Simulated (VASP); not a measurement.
# HgPt (P4/mmm) in VASP: further runs, part 2 of 2

VASP 6.6.1.

## (3) Electric field gradients, r2SCAN

This run uses another cell than the first one, of 16.88 Å³/atom, 1.333 times its volume.

Contents of POSCAR:

```
HgPt
1.0
    2.9710000000      0.0000000000      0.0000000000
    0.0000000000      2.9710000000      0.0000000000
    0.0000000000      0.0000000000      3.8250000000
Hg Pt
1 1
Direct
    0.0000000000      0.0000000000      0.0000000000
    0.5000000000      0.5000000000      0.5000000000
```

Contents of INCAR.step1:

```
SYSTEM = HgPt
PREC     = Accurate       ! precision mode
ENCUT    = 520            ! plane-wave cutoff, eV
ISMEAR   = -1             ! smearing method
SIGMA    = 0.05           ! smearing width, eV
LREAL    = .False.        ! projectors in reciprocal space
LASPH    = .True.         ! aspherical terms in the spheres
NELM     = 80             ! most SCF steps
NBANDS   = 18             ! bands
GGA      = PE             ! functional
ALGO     = Normal         ! electronic algorithm
EDIFF    = 1E-4           ! SCF threshold, eV
LWAVE    = .True.         ! write WAVECAR
LCHARG   = .False.        ! write CHGCAR
```

Contents of INCAR.step2:

```
SYSTEM = HgPt
PREC     = Accurate       ! precision mode
ENCUT    = 520            ! plane-wave cutoff, eV
EDIFF    = 1E-8           ! SCF threshold, eV
ISMEAR   = -1             ! smearing method
SIGMA    = 0.05           ! smearing width, eV
LREAL    = .False.        ! projectors in reciprocal space
LASPH    = .True.         ! aspherical terms in the spheres
NELM     = 80             ! most SCF steps
ALGO     = Normal         ! electronic algorithm
ISIF     = 2              ! what is computed and relaxed
LWAVE    = .False.        ! write WAVECAR
LCHARG   = .False.        ! write CHGCAR
METAGGA  = R2SCAN         ! meta-GGA
LMIXTAU  = .True.       
LEFG     = .True.       
NBANDS   = 18             ! bands
ISTART   = 1
```

Contents of KPOINTS:

```
regular mesh
0
Gamma
  12 12 10
  0 0 0
```

Potentials or basis: VASP PAW PBE potentials, release 64 (Hg, Pt).

Run with:

```
> cat potpaw_PBE.64/Hg/POTCAR potpaw_PBE.64/Pt/POTCAR > POTCAR
> cp INCAR.step1 INCAR
> mpirun -np 1 vasp_std > vasp.out
> cp INCAR.step2 INCAR
> mpirun -np 1 vasp_std > vasp.out
```

OUTCAR:

```text
SYSTEM = HgPt
   PREC = Accurate
   ENCUT = 520
   EDIFF = 1E-8
   ISMEAR = -1
   LREAL = .False.
   LASPH = .True.
   NELM = 80
   ISIF = 2
   METAGGA = R2SCAN
   ISTART = 1

 ion  position               nearest neighbor table
   1  0.000  0.000  0.000-   2 2.84   2 2.84   2 2.84   2 2.84   2 2.84   2 2.84   2 2.84   2 2.84

   2  0.500  0.500  0.500-   1 2.84   1 2.84   1 2.84   1 2.84   1 2.84   1 2.84   1 2.84   1 2.84

  LATTYP: Found a simple tetragonal cell.
 ALAT       =     2.9710000000
 C/A-ratio  =     1.2874453046

  Lattice vectors:

 A1 = (   2.9710000000,   0.0000000000,   0.0000000000)
 A2 = (   0.0000000000,   2.9710000000,   0.0000000000)
 A3 = (   0.0000000000,   0.0000000000,   3.8250000000)

Analysis of symmetry for initial positions (statically):
=====================================================================
 Subroutine PRICEL returns:
[... 696 lines left out ...]
  energy-cutoff  :      520.00
  volume of cell :       33.76
      direct lattice vectors                 reciprocal lattice vectors
     2.971000000  0.000000000  0.000000000     0.336587008  0.000000000  0.000000000
     0.000000000  2.971000000  0.000000000     0.000000000  0.336587008  0.000000000
     0.000000000  0.000000000  3.825000000     0.000000000  0.000000000  0.261437908

 POSITION                                       TOTAL-FORCE (eV/Angst)
 -----------------------------------------------------------------------------------
      0.00000      0.00000      0.00000         0.000000      0.000000      0.000000
      1.48550      1.48550      1.91250         0.000000      0.000000      0.000000
 -----------------------------------------------------------------------------------
    total drift:                                0.000000      0.000000     -0.000000

  FREE ENERGIE OF THE ION-ELECTRON SYSTEM (eV)
  ---------------------------------------------------
  free  energy   TOTEN  =      -100.7680021643 eV

  energy  without entropy=     -100.7636461052  energy(sigma->0) =     -100.76582413

 Electric field gradients (V/A^2)
---------------------------------------------------------------------
 ion       V_xx      V_yy      V_zz      V_xy      V_xz      V_yz
---------------------------------------------------------------------
   1      53.229    53.229  -106.458     0.000     0.000    -0.000
   2     -49.232   -49.232    98.464    -0.000    -0.000     0.000
---------------------------------------------------------------------

 Electric field gradients after diagonalization (V/A^2)
 (convention: |V_zz| > |V_xx| > |V_yy|)
----------------------------------------------------------------------
 ion       V_xx      V_yy      V_zz     asymmetry (V_yy - V_xx)/ V_zz
----------------------------------------------------------------------
   1      53.229    53.229  -106.458       0.000
   2     -49.232   -49.232    98.464       0.000
----------------------------------------------------------------------

           NMR quadrupolar parameters

 Cq : quadrupolar parameter    Cq=e*Q*V_zz/h
 eta: asymmetry parameters     (V_yy - V_xx)/ V_zz
 Q  : nuclear electric quadrupole moment in mb (millibarn)
----------------------------------------------------------------------
 ion       Cq(MHz)       eta       Q (mb)
----------------------------------------------------------------------
   1      -0.257       0.000       1.000
   2       0.238       0.000       1.000
----------------------------------------------------------------------
```

OUTCAR.step1:

```text
SYSTEM = HgPt
   PREC = Accurate
   ENCUT = 520
   ISMEAR = -1
   LREAL = .False.
   LASPH = .True.
[... 727 lines left out ...]
      0.00000      0.00000      0.00000         0.000000      0.000000      0.000000
      1.48550      1.48550      1.91250         0.000000      0.000000      0.000000
 -----------------------------------------------------------------------------------
    total drift:                                0.000000      0.000000     -0.000000

  FREE ENERGIE OF THE ION-ELECTRON SYSTEM (eV)
  ---------------------------------------------------
  free  energy   TOTEN  =        -6.0478937460 eV

  energy  without entropy=       -6.0435094473  energy(sigma->0) =       -6.04570160
```

OSZICAR.step1:

```text
N       E                     dE             d eps       ncg     rms          rms(c)
DAV:   1     0.149532564838E+03    0.14953E+03   -0.11931E+04  6264   0.121E+03
DAV:   2    -0.319100014356E+01   -0.15272E+03   -0.14506E+03  6316   0.297E+02
DAV:   3    -0.634706143420E+01   -0.31561E+01   -0.31415E+01  6986   0.467E+01
DAV:   4    -0.635907223828E+01   -0.12011E-01   -0.12009E-01  6612   0.265E+00
DAV:   5    -0.635918221074E+01   -0.10997E-03   -0.10997E-03  6746   0.287E-01    0.137E+01
DAV:   6    -0.609393351071E+01    0.26525E+00   -0.39343E-01  7050   0.994E+00    0.948E+00
DAV:   7    -0.605409286299E+01    0.39841E-01   -0.20037E-01  6452   0.384E+00    0.213E+00
DAV:   8    -0.604842779125E+01    0.56651E-02   -0.27916E-02  6446   0.139E+00    0.645E-01
DAV:   9    -0.604788789143E+01    0.53990E-03   -0.29703E-03  6452   0.810E-01    0.147E-01
DAV:  10    -0.604789374599E+01   -0.58546E-05   -0.11643E-04  4690   0.869E-02
   1 F= -.60478937E+01 E0= -.60457016E+01  d E =-.438430E-02
```

Run time: 2.2 min. Hardware: 1 thread of Intel Xeon 6975P-C (Granite Rapids), shared host; peak memory 0.23 GiB.

Results:

```
Free energy            : -100.7680 eV
Pressure               : 9.4 GPa
Band gap on the k mesh : zero (band 11 reaches 9.93 eV, above the bottom of band 12 at 5.84 eV)
```

Electric field gradients, principal values (V/Å²):
```
atom    least   middle  greatest (by size)
1 Hg   53.229   53.229            -106.458
2 Pt  -49.232  -49.232              98.464
```

Caveat: without QUAD_EFG the Cq values of the log hold for a quadrupole moment of 1 mb, not for the nuclei; the PAW data sets were made with another functional, which shifts forces and pressure a little; spin-orbit coupling is left out, which moves the levels of the heavy elements.
